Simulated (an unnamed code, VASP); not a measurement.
# Cross-check of Cr2CoO4 (Cochromite) between VASP and the unnamed code, part 2 of 3

One calculation is typed for both programs; each brings its own data sets. How far apart do they land? The cell is taken from a series of runs on this material, whose earlier steps may have relaxed, scaled, displaced or heated it; both programs get it as it stands.

VASP 6.6.1 and the unnamed code.

So far: The structure; the unnamed code: relaxation of cell and atoms, PBEsol, DFT+U.

### 3. VASP: relaxation of cell and atoms, PBEsol, DFT+U

Level of this step: PBEsol, DFT+U (Cr d 3.7 eV, Co d 3.32 eV), spin-polarised from a ferrimagnetic start; plane waves and PAW (Cr_pv, Co, O) (VASP).

The same cell, functional, mesh and smearing now go to VASP, with its own data sets.

Lines of VASP's logs that name or quote its potential files are left out.

The input, INCAR:

```
SYSTEM = Cr2CoO4
PREC = Accurate
ENCUT = 600
EDIFF = 1E-07
NELM = 200
ISMEAR = 0
SIGMA = 0.02
LREAL = .FALSE.
ALGO = Normal
GGA = PS
NBANDS = 81
ISPIN = 2
MAGMOM = 2.46 2.46 2.46 2.46 -2.42 -2.42 -0.08 -0.08 -0.08 -0.08 -0.08 -0.08 -0.08 -0.08
LDAU = .TRUE.
LDAUTYPE = 2
LDAUL = 2 2 -1
LDAUU = 3.7 3.32 0
LDAUJ = 0 0 0
LDAUPRINT = 1
LASPH = .TRUE.
LMAXMIX = 4
LORBIT = 11
LWAVE = .FALSE.
LCHARG = .FALSE.
ISIF = 3
IBRION = 2
NSW = 80
EDIFFG = -0.005
GGA_COMPAT = .FALSE.
NELMIN = 4
KPAR = 4
```

The input, POSCAR:

```
Cr2CoO4
1.0
    0.0000000000      4.1673000000      4.1673000000
    4.1673000000      0.0000000000      4.1673000000
    4.1673000000      4.1673000000      0.0000000000
Cr Co O
4 2 8
Direct
    0.1250000000      0.1250000000      0.1250000000
    0.6250000000      0.1250000000      0.1250000000
    0.1250000000      0.1250000000      0.6250000000
    0.1250000000      0.6250000000      0.1250000000
    0.7500000000      0.7500000000      0.7500000000
    0.5000000000      0.5000000000      0.5000000000
    0.8860000480      0.8860000480      0.8860000480
    0.9080001440      0.3639999520      0.3639999520
    0.8860000480      0.8860000480      0.3419998560
    0.3639999520      0.9080001440      0.3639999520
    0.3419998560      0.8860000480      0.8860000480
    0.3639999520      0.3639999520      0.3639999520
    0.8860000480      0.3419998560      0.8860000480
    0.3639999520      0.3639999520      0.9080001440
```

The input, KPOINTS:

```
Automatic mesh
0
Gamma
4 4 4
0 0 0
```

Potentials, in the order of the species: Cr_pv, Co and O (PBE family, release 64).

Run with:

```bash
$ mpirun -np 4 vasp_std
```

The log of the run:

```text
[banner, memory and clock lines left out]
running    4 mpi-ranks, on    1 nodes
 distrk:  each k-point on    1 cores,    4 groups
 distr:  one band on    1 cores,    1 groups

 POSCAR found type information on POSCAR CrCoO
 POSCAR found :  3 types and      14 ions
|                                                                             |
|               ----> ADVICE to this user running VASP <----                  |
|                                                                             |
|     You enforced a specific xc type in the INCAR file but a different       |
|     [... a line on the potential file left out ...]
|     I HOPE YOU KNOW WHAT YOU ARE DOING!                                     |
|                                                                             |

 LDA part: xc-table for (Slater+PW92), standard interpolation
 POSCAR, INCAR and KPOINTS ok, starting setup
 FFT: planning ... GRIDC
 FFT: planning ... GRID_SOFT
 FFT: planning ... GRID
 WAVECAR not read
 entering main loop
       N       E                     dE             d eps       ncg     rms          rms(c)
DAV:   1     0.166991216788E+04    0.16699E+04   -0.61519E+04  2600   0.182E+03
DAV:   2     0.133254972804E+03   -0.15367E+04   -0.14070E+04  2592   0.524E+02
DAV:   3    -0.106571464008E+03   -0.23983E+03   -0.22304E+03  2823   0.212E+02
DAV:   4    -0.121482800276E+03   -0.14911E+02   -0.14609E+02  2884   0.531E+01
DAV:   5    -0.121871027720E+03   -0.38823E+00   -0.38692E+00  3293   0.901E+00    0.480E+01
DAV:   6    -0.111598740443E+03    0.10272E+02   -0.17955E+02  3309   0.796E+01    0.355E+01
DAV:   7    -0.109568146701E+03    0.20306E+01   -0.33621E+01  3209   0.496E+01    0.250E+01
DAV:   8    -0.109950003921E+03   -0.38186E+00   -0.53322E+00  3285   0.223E+01    0.142E+01
DAV:   9    -0.110141983030E+03   -0.19198E+00   -0.55649E-01  3540   0.738E+00    0.605E+00
DAV:  10    -0.110219885321E+03   -0.77902E-01   -0.33307E-01  3772   0.406E+00    0.120E+00
DAV:  11    -0.110222694711E+03   -0.28094E-02   -0.59272E-02  3465   0.263E+00    0.666E-01
DAV:  12    -0.110225834726E+03   -0.31400E-02   -0.12280E-02  3318   0.525E-01    0.302E-01
DAV:  13    -0.110226804851E+03   -0.97012E-03   -0.83014E-04  3631   0.320E-01    0.126E-01
DAV:  14    -0.110226977258E+03   -0.17241E-03   -0.60459E-04  3358   0.120E-01    0.524E-02
DAV:  15    -0.110227010287E+03   -0.33029E-04   -0.31223E-05  3357   0.376E-02    0.134E-02
DAV:  16    -0.110227011355E+03   -0.10679E-05   -0.11086E-05  3088   0.178E-02    0.735E-03
DAV:  17    -0.110227011938E+03   -0.58368E-06   -0.22078E-06  3524   0.962E-03    0.351E-03
DAV:  18    -0.110227011988E+03   -0.50266E-07   -0.47247E-07  2664   0.335E-03
   1 F= -.11022701E+03 E0= -.11022701E+03  d E =-.110227E+03  mag=     6.0000
 curvature:   0.00 expect dE= 0.000E+00 dE for cont linesearch  0.000E+00
 trial: gam= 0.00000 g(F)=  0.161E-02 g(S)=  0.801E-02 ort = 0.000E+00 (trialstep = 0.100E+01)
 search vector abs. value=  0.962E-02
 bond charge predicted
       N       E                     dE             d eps       ncg     rms          rms(c)
DAV:   1    -0.110301210050E+03   -0.74198E-01   -0.23151E+00  2780   0.962E+00    0.250E+00
DAV:   2    -0.110232093474E+03    0.69117E-01   -0.20353E-01  2769   0.333E+00    0.156E+00
DAV:   3    -0.110228607326E+03    0.34861E-02   -0.26768E-02  3108   0.918E-01    0.752E-01
DAV:   4    -0.110227230081E+03    0.13772E-02   -0.51721E-03  2928   0.418E-01    0.303E-01
DAV:   5    -0.110226879634E+03    0.35045E-03   -0.40472E-04  3643   0.148E-01    0.161E-01
DAV:   6    -0.110226802792E+03    0.76843E-04   -0.32143E-04  2842   0.110E-01    0.424E-02
DAV:   7    -0.110226798769E+03    0.40225E-05   -0.49620E-05  3358   0.389E-02    0.162E-02
DAV:   8    -0.110226800226E+03   -0.14564E-05   -0.11289E-05  3282   0.220E-02    0.861E-03
DAV:   9    -0.110226800433E+03   -0.20728E-06   -0.21206E-06  3495   0.121E-02    0.466E-03
DAV:  10    -0.110226800697E+03   -0.26446E-06   -0.42815E-07  2699   0.598E-03    0.135E-03
DAV:  11    -0.110226800793E+03   -0.96159E-07   -0.57858E-08  1567   0.138E-03
   2 F= -.11022680E+03 E0= -.11022680E+03  d E =0.211195E-03  mag=     6.0000
 trial-energy change:    0.000211  1 .order    0.000153   -0.009618    0.009925
 step:   0.4877(harm=  0.4922)  dis= 0.00088  next Energy=  -110.229351 (dE=-0.234E-02)
 bond charge predicted
       N       E                     dE             d eps       ncg     rms          rms(c)
DAV:   1    -0.110248861357E+03   -0.22061E-01   -0.60558E-01  2785   0.490E+00    0.128E+00
DAV:   2    -0.110230664849E+03    0.18197E-01   -0.53610E-02  2767   0.167E+00    0.772E-01
DAV:   3    -0.110229790042E+03    0.87481E-03   -0.71282E-03  3140   0.465E-01    0.381E-01
DAV:   4    -0.110229448534E+03    0.34151E-03   -0.11484E-03  2911   0.205E-01    0.152E-01
DAV:   5    -0.110229361050E+03    0.87484E-04   -0.10123E-04  3602   0.739E-02    0.803E-02
DAV:   6    -0.110229344025E+03    0.17025E-04   -0.78144E-05  2824   0.529E-02    0.212E-02
DAV:   7    -0.110229343293E+03    0.73231E-06   -0.10816E-05  3329   0.181E-02    0.828E-03
DAV:   8    -0.110229343347E+03   -0.54297E-07   -0.29260E-06  3220   0.104E-02    0.442E-03
DAV:   9    -0.110229343200E+03    0.14699E-06   -0.60939E-07  2886   0.619E-03    0.226E-03
DAV:  10    -0.110229343111E+03    0.89056E-07   -0.78295E-08  1544   0.304E-03
   3 F= -.11022934E+03 E0= -.11022934E+03  d E =-.233112E-02  mag=     6.0000
 curvature:  -0.25 expect dE=-0.213E-07 dE for cont linesearch -0.213E-07
 trial: gam= 0.00000 g(F)=  0.171E-07 g(S)=  0.694E-07 ort =-0.288E-04 (trialstep = 0.898E+00)
 search vector abs. value=  0.866E-07
 reached required accuracy - stopping structural energy minimisation
```

Hardware: 4 MPI ranks of Intel Xeon Platinum 8259CL at 2.50GHz (Skylake/Cascade Lake), shared host.

From OUTCAR (step 3):

```text
ion  position               nearest neighbor table
   1  0.125  0.125  0.125-   8 2.00   9 2.00  10 2.00  11 2.00  13 2.00  14 2.00   2 2.95   3 2.95
                             4 2.95   3 2.95   4 2.95   2 2.95
   2  0.625  0.125  0.125-   7 2.00  12 2.00  10 2.00   9 2.00  13 2.00  14 2.00   1 2.95   3 2.95
                             4 2.95   1 2.95   3 2.95   4 2.95
   3  0.125  0.125  0.625-   7 2.00   8 2.00  10 2.00  11 2.00  12 2.00  13 2.00   1 2.95   1 2.95
                             2 2.95   4 2.95   4 2.95   2 2.95
   4  0.125  0.625  0.125-   7 2.00  12 2.00   9 2.00  11 2.00   8 2.00  14 2.00   1 2.95   3 2.95
                             1 2.95   2 2.95   3 2.95   2 2.95
   5  0.750  0.750  0.750-   7 1.96   9 1.96  11 1.96  13 1.96
   6  0.500  0.500  0.500-  12 1.96  10 1.96   8 1.96  14 1.96
   7  0.886  0.886  0.886-   5 1.96   4 2.00   2 2.00   3 2.00
   8  0.908  0.364  0.364-   6 1.96   3 2.00   4 2.00   1 2.00
   9  0.886  0.886  0.342-   5 1.96   2 2.00   4 2.00   1 2.00
  10  0.364  0.908  0.364-   6 1.96   2 2.00   3 2.00   1 2.00
  11  0.342  0.886  0.886-   5 1.96   3 2.00   4 2.00   1 2.00
  12  0.364  0.364  0.364-   6 1.96   4 2.00   2 2.00   3 2.00
  13  0.886  0.342  0.886-   5 1.96   2 2.00   3 2.00   1 2.00
  14  0.364  0.364  0.908-   6 1.96   2 2.00   4 2.00   1 2.00

  LATTYP: Found a face centered cubic cell.
 ALAT       =     8.3346000000

 Subroutine GETGRP returns: Found 48 space group operations
 (whereof 24 operations were pure point group operations)

The static configuration has the point symmetry T_d .
 The point group associated with its full space group is O_h .

 Found      8 irreducible k-points:

   k-points           NKPTS =      8   k-points in BZ     NKDIM =      8   number of bands    NBANDS=     81

   dimension x,y,z NGX =    48 NGY =   48 NGZ =   48
   dimension x,y,z NGXF=    96 NGYF=   96 NGZF=   96

   ENCUT  =  600.0 eV  44.10 Ry    6.64 a.u.  11.77 11.77 11.77*2*pi/ulx,y,z

   NELECT =     114.0000    total number of electrons

 k-points in reciprocal lattice and weights: Automatic mesh
   0.00000000  0.00000000  0.00000000       0.016
   0.25000000  0.00000000  0.00000000       0.125
   0.50000000  0.00000000  0.00000000       0.062
   0.25000000  0.25000000  0.00000000       0.094
   0.50000000  0.25000000  0.00000000       0.375
  -0.25000000  0.25000000  0.00000000       0.188
   0.50000000  0.50000000  0.00000000       0.047
  -0.25000000  0.50000000  0.25000000       0.094

atom =   1  type =  1  l = 2

 onsite density matrix

spin component  1

  0.9483 -0.0020  0.0049 -0.0020 -0.0000
 -0.0020  0.9483 -0.0025 -0.0020  0.0042
  0.0049 -0.0025  0.3144 -0.0025  0.0000
 -0.0020 -0.0020 -0.0025  0.9483 -0.0042
 -0.0000  0.0042  0.0000 -0.0042  0.3144

spin component  2

  0.0512  0.0016 -0.0098  0.0016 -0.0000
  0.0016  0.0512  0.0049  0.0016 -0.0085
 -0.0098  0.0049  0.2187  0.0049 -0.0000
  0.0016  0.0016  0.0049  0.0512  0.0085
 -0.0000 -0.0085 -0.0000  0.0085  0.2187

 occupancies and eigenvectors

  o =  0.0488  v =  0.0000  0.0000  0.0000  0.0000  0.0000 -0.0595  0.7332 -0.0052 -0.6737  0.0706      0.0000  0.0000  0.0000  0.0000  0.0000  0.0000  0.0000  0.0000  0.0000  0.0000
  o =  0.0488  v =  0.0000  0.0000  0.0000  0.0000  0.0000 -0.8123  0.3546 -0.0706  0.4577 -0.0052      0.0000  0.0000  0.0000  0.0000  0.0000  0.0000  0.0000  0.0000  0.0000  0.0000
  o =  0.0544  v =  0.0000  0.0000  0.0000  0.0000  0.0000  0.5774  0.5774  0.0000  0.5774 -0.0000      0.0000  0.0000  0.0000  0.0000  0.0000  0.0000  0.0000  0.0000  0.0000  0.0000
  o =  0.2195  v =  0.0000  0.0000  0.0000  0.0000  0.0000 -0.0573  0.0221  0.9888  0.0352  0.1313      0.0000  0.0000  0.0000  0.0000  0.0000  0.0000  0.0000  0.0000  0.0000  0.0000
  o =  0.2195  v =  0.0000  0.0000  0.0000  0.0000  0.0000  0.0076 -0.0534 -0.1313  0.0458  0.9888      0.0000  0.0000  0.0000  0.0000  0.0000  0.0000  0.0000  0.0000  0.0000  0.0000
  o =  0.3144  v =  0.0011 -0.0071 -0.1379  0.0061  0.9904  0.0000  0.0000  0.0000  0.0000  0.0000      0.0000  0.0000  0.0000  0.0000  0.0000  0.0000  0.0000  0.0000  0.0000  0.0000
  o =  0.3144  v = -0.0076  0.0029  0.9904  0.0047  0.1379  0.0000  0.0000  0.0000  0.0000  0.0000      0.0000  0.0000  0.0000  0.0000  0.0000  0.0000  0.0000  0.0000  0.0000  0.0000
  o =  0.9444  v =  0.5774  0.5774  0.0000  0.5774 -0.0000  0.0000  0.0000  0.0000  0.0000  0.0000      0.0000  0.0000  0.0000  0.0000  0.0000  0.0000  0.0000  0.0000  0.0000  0.0000
  o =  0.9503  v = -0.6980 -0.0178 -0.0081  0.7158 -0.0049  0.0000  0.0000  0.0000  0.0000  0.0000      0.0000  0.0000  0.0000  0.0000  0.0000  0.0000  0.0000  0.0000  0.0000  0.0000
  o =  0.9503  v =  0.4236 -0.8163  0.0049  0.3927 -0.0081  0.0000  0.0000  0.0000  0.0000  0.0000      0.0000  0.0000  0.0000  0.0000  0.0000  0.0000  0.0000  0.0000  0.0000  0.0000

atom =   2  type =  1  l = 2

 onsite density matrix

spin component  1

  0.9483  0.0020 -0.0049 -0.0020  0.0000
[...]
o =  0.9858  v =  0.0000  0.0000  0.0000  0.0000  0.0000  0.0000 -0.9897  0.0000  0.1433  0.0000      0.0000  0.0000  0.0000  0.0000  0.0000  0.0000  0.0000  0.0000  0.0000  0.0000

 average (electrostatic) potential at core
       1 -70.1287       2 -70.1287       3 -70.1287       4 -70.1287       5 -82.1338
       6 -82.1338       7 -69.0830       8 -69.0830       9 -69.0830      10 -69.0830
      11 -69.0830      12 -69.0830      13 -69.0830      14 -69.0830

 E-fermi :   5.5643

 spin component 1
 k-point     1 :       0.0000    0.0000    0.0000
  band No.  band energies     occupation
    ...
     56       4.7226      1.00000
     57       4.8010      1.00000
     58       4.8014      1.00000
     59       4.9772      1.00000
     60       4.9778      1.00000
     61       8.0193      0.00000
     62       8.0196      0.00000
     63       8.0200      0.00000
     64       9.0463      0.00000
     65       9.0467      0.00000
    ...

 k-point     2 :       0.2500    0.0000    0.0000
  band No.  band energies     occupation
    ...
     56       4.8542      1.00000
     57       5.0306      1.00000
     58       5.0310      1.00000
     59       5.1118      1.00000
     60       5.1121      1.00000
     61       8.1121      0.00000
     62       8.1125      0.00000
     63       8.2038      0.00000
     64       8.7574      0.00000
     65       8.7578      0.00000
    ...

 k-point     3 :       0.5000    0.0000    0.0000
  band No.  band energies     occupation
    ...
     56       4.9608      1.00000
     57       5.0988      1.00000
     58       5.0992      1.00000
     59       5.3859      1.00000
     60       5.3862      1.00000
     61       8.2673      0.00000
     62       8.2677      0.00000
     63       8.4264      0.00000
     64       8.4268      0.00000
     65       8.5382      0.00000
    ...

 k-point     4 :       0.2500    0.2500    0.0000
  band No.  band energies     occupation
    ...
     56       4.9139      1.00000
     57       4.9140      1.00000
     58       4.9799      1.00000
     59       5.1490      1.00000
     60       5.2367      1.00000
     61       7.9987      0.00000
     62       7.9990      0.00000
     63       8.3638      0.00000
     64       8.4369      0.00000
     65       8.7579      0.00000
    ...

 k-point     5 :       0.5000    0.2500    0.0000
  band No.  band energies     occupation
    ...
     56       5.0082      1.00000
     57       5.0854      1.00000
     58       5.1386      1.00000
     59       5.3447      1.00000
     60       5.4394      1.00000
     61       7.9827      0.00000
     62       8.0913      0.00000
     63       8.1247      0.00000
     64       8.2343      0.00000
     65       8.4915      0.00000
    ...

 k-point     6 :      -0.2500    0.2500    0.0000
  band No.  band energies     occupation
    ...
     56       4.9205      1.00000
     57       5.0108      1.00000
     58       5.1987      1.00000
     59       5.2301      1.00000
     60       5.4118      1.00000
     61       7.9941      0.00000
     62       8.2667      0.00000
     63       8.4145      0.00000
     64       8.4184      0.00000
     65       8.4474      0.00000
    ...

  Total       -0.0025919     -0.0025919     -0.0025919     -0.0000000      0.0000000      0.0000000
  in kB       -0.0285633     -0.0285633     -0.0285633     -0.0000000      0.0000000      0.0000000
  external PRESSURE =      -0.0285633 kB  Pullay stress =       0.0000000 kB

  energy-cutoff  :      600.00
  volume of cell :      145.39
      direct lattice vectors                 reciprocal lattice vectors
    -0.000000000  4.173465035  4.173465035    -0.119804526  0.119804526  0.119804526
     4.173465035 -0.000000000  4.173465035     0.119804526 -0.119804526  0.119804526
     4.173465035  4.173465035  0.000000000     0.119804526  0.119804526 -0.119804526

 POSITION                                       TOTAL-FORCE (eV/Angst)
 -----------------------------------------------------------------------------------
      1.04337      1.04337      1.04337        -0.000000     -0.000000      0.000000
      1.04337      3.13010      3.13010        -0.000000     -0.000000     -0.000000
      3.13010      3.13010      1.04337        -0.000000     -0.000000     -0.000000
      3.13010      1.04337      3.13010        -0.000000     -0.000000      0.000000
      6.26020      6.26020      6.26020        -0.000000     -0.000000      0.000000
      4.17347      4.17347      4.17347        -0.000000     -0.000000     -0.000000
      7.39450      7.39450      7.39450         0.000121      0.000121      0.000121
      3.03916      5.30777      5.30777        -0.000121      0.000121      0.000121
      5.12590      5.12590      7.39450        -0.000121     -0.000121      0.000121
      5.30777      3.03916      5.30777         0.000121     -0.000121      0.000121
      7.39450      5.12590      5.12590         0.000121     -0.000121     -0.000121
      3.03916      3.03916      3.03916        -0.000121     -0.000121     -0.000121
      5.12590      7.39450      5.12590        -0.000121      0.000121     -0.000121
      5.30777      5.30777      3.03916         0.000121      0.000121     -0.000121
 -----------------------------------------------------------------------------------
    total drift:                               -0.000000     -0.000000      0.000000

  FREE ENERGIE OF THE ION-ELECTRON SYSTEM (eV)
  ---------------------------------------------------
  free  energy   TOTEN  =      -110.2293431111 eV

  energy  without entropy=     -110.2293431111  energy(sigma->0) =     -110.22934311

 reached required accuracy - stopping structural energy minimisation

 total charge
# of ion       s       p       d       tot
------------------------------------------
    1        0.302   6.360   4.033  10.695
    2        0.302   6.360   4.033  10.695
    3        0.302   6.360   4.033  10.695
    4        0.302   6.360   4.033  10.695
    5        0.343   0.422   7.160   7.925
    6        0.343   0.422   7.160   7.925
    7        1.543   3.496   0.000   5.039
    8        1.543   3.496   0.000   5.039
    9        1.543   3.496   0.000   5.039
   10        1.543   3.496   0.000   5.039
   11        1.543   3.496   0.000   5.039
   12        1.543   3.496   0.000   5.039
   13        1.543   3.496   0.000   5.039
   14        1.543   3.496   0.000   5.039
--------------------------------------------------
tot         14.239  54.250  30.451  98.939

 magnetization (x)
# of ion       s       p       d       tot
------------------------------------------
    1        0.022   0.025   2.877   2.923
    2        0.022   0.025   2.877   2.923
    3        0.022   0.025   2.877   2.923
    4        0.022   0.025   2.877   2.923
    5       -0.006  -0.039  -2.594  -2.639
    6       -0.006  -0.039  -2.594  -2.639
    7       -0.007  -0.066   0.000  -0.073
    8       -0.007  -0.066   0.000  -0.073
    9       -0.007  -0.066   0.000  -0.073
   10       -0.007  -0.066   0.000  -0.073
   11       -0.007  -0.066   0.000  -0.073
   12       -0.007  -0.066   0.000  -0.073
   13       -0.007  -0.066   0.000  -0.073
   14       -0.007  -0.066   0.000  -0.073
--------------------------------------------------
tot          0.020  -0.508   6.319   5.831

[... 6 further parts left out ...]
```

CONTCAR:

```
Cr2CoO4
   1.00000000000000
    -0.0000000000000000    4.1734650349428666    4.1734650349428666
     4.1734650349428666   -0.0000000000000000    4.1734650349428666
     4.1734650349428666    4.1734650349428666    0.0000000000000000
  Cr              Co              O
     4     2     8
Direct
     0.1250000000000000    0.1250000000000000    0.1250000000000000
     0.6250000000000000    0.1250000000000000    0.1250000000000000
     0.1250000000000000    0.1250000000000000    0.6250000000000000
     0.1250000000000000    0.6250000000000000    0.1250000000000000
     0.7500000000000000    0.7500000000000000    0.7500000000000000
     0.5000000000000000    0.5000000000000000    0.5000000000000000
     0.8858945131234777    0.8858945131234777    0.8858945131234777
     0.9076835393704328    0.3641054868765224    0.3641054868765224
     0.8858945131234777    0.8858945131234777    0.3423164606295672
     0.3641054868765224    0.9076835393704328    0.3641054868765224
     0.3423164606295672    0.8858945131234777    0.8858945131234777
     0.3641054868765224    0.3641054868765224    0.3641054868765224
     0.8858945131234777    0.3423164606295672    0.8858945131234777
     0.3641054868765224    0.3641054868765224    0.9076835393704328
```

The magnetic state follows from one typed start and may not be the lowest. The run keeps the 48 symmetry operations of its start, so it cannot find a distortion of lower symmetry.

[end of part 2 of 3]

[Lines on the potential files, build, host, timing and source positions are cut from VASP's logs without a mark.]

[Logs are printed without paths, hosts, clocks, repeated set-up lines and the standing remarks that a program may print on its own settings, such as how far it seeks lower states.]

[Hosts, paths, dates, database ids (printed as entryN), source tags and the programs' standing remarks are cut or masked in the printed files.]

[VASP runs that did not converge can be left out without a line of their own.]
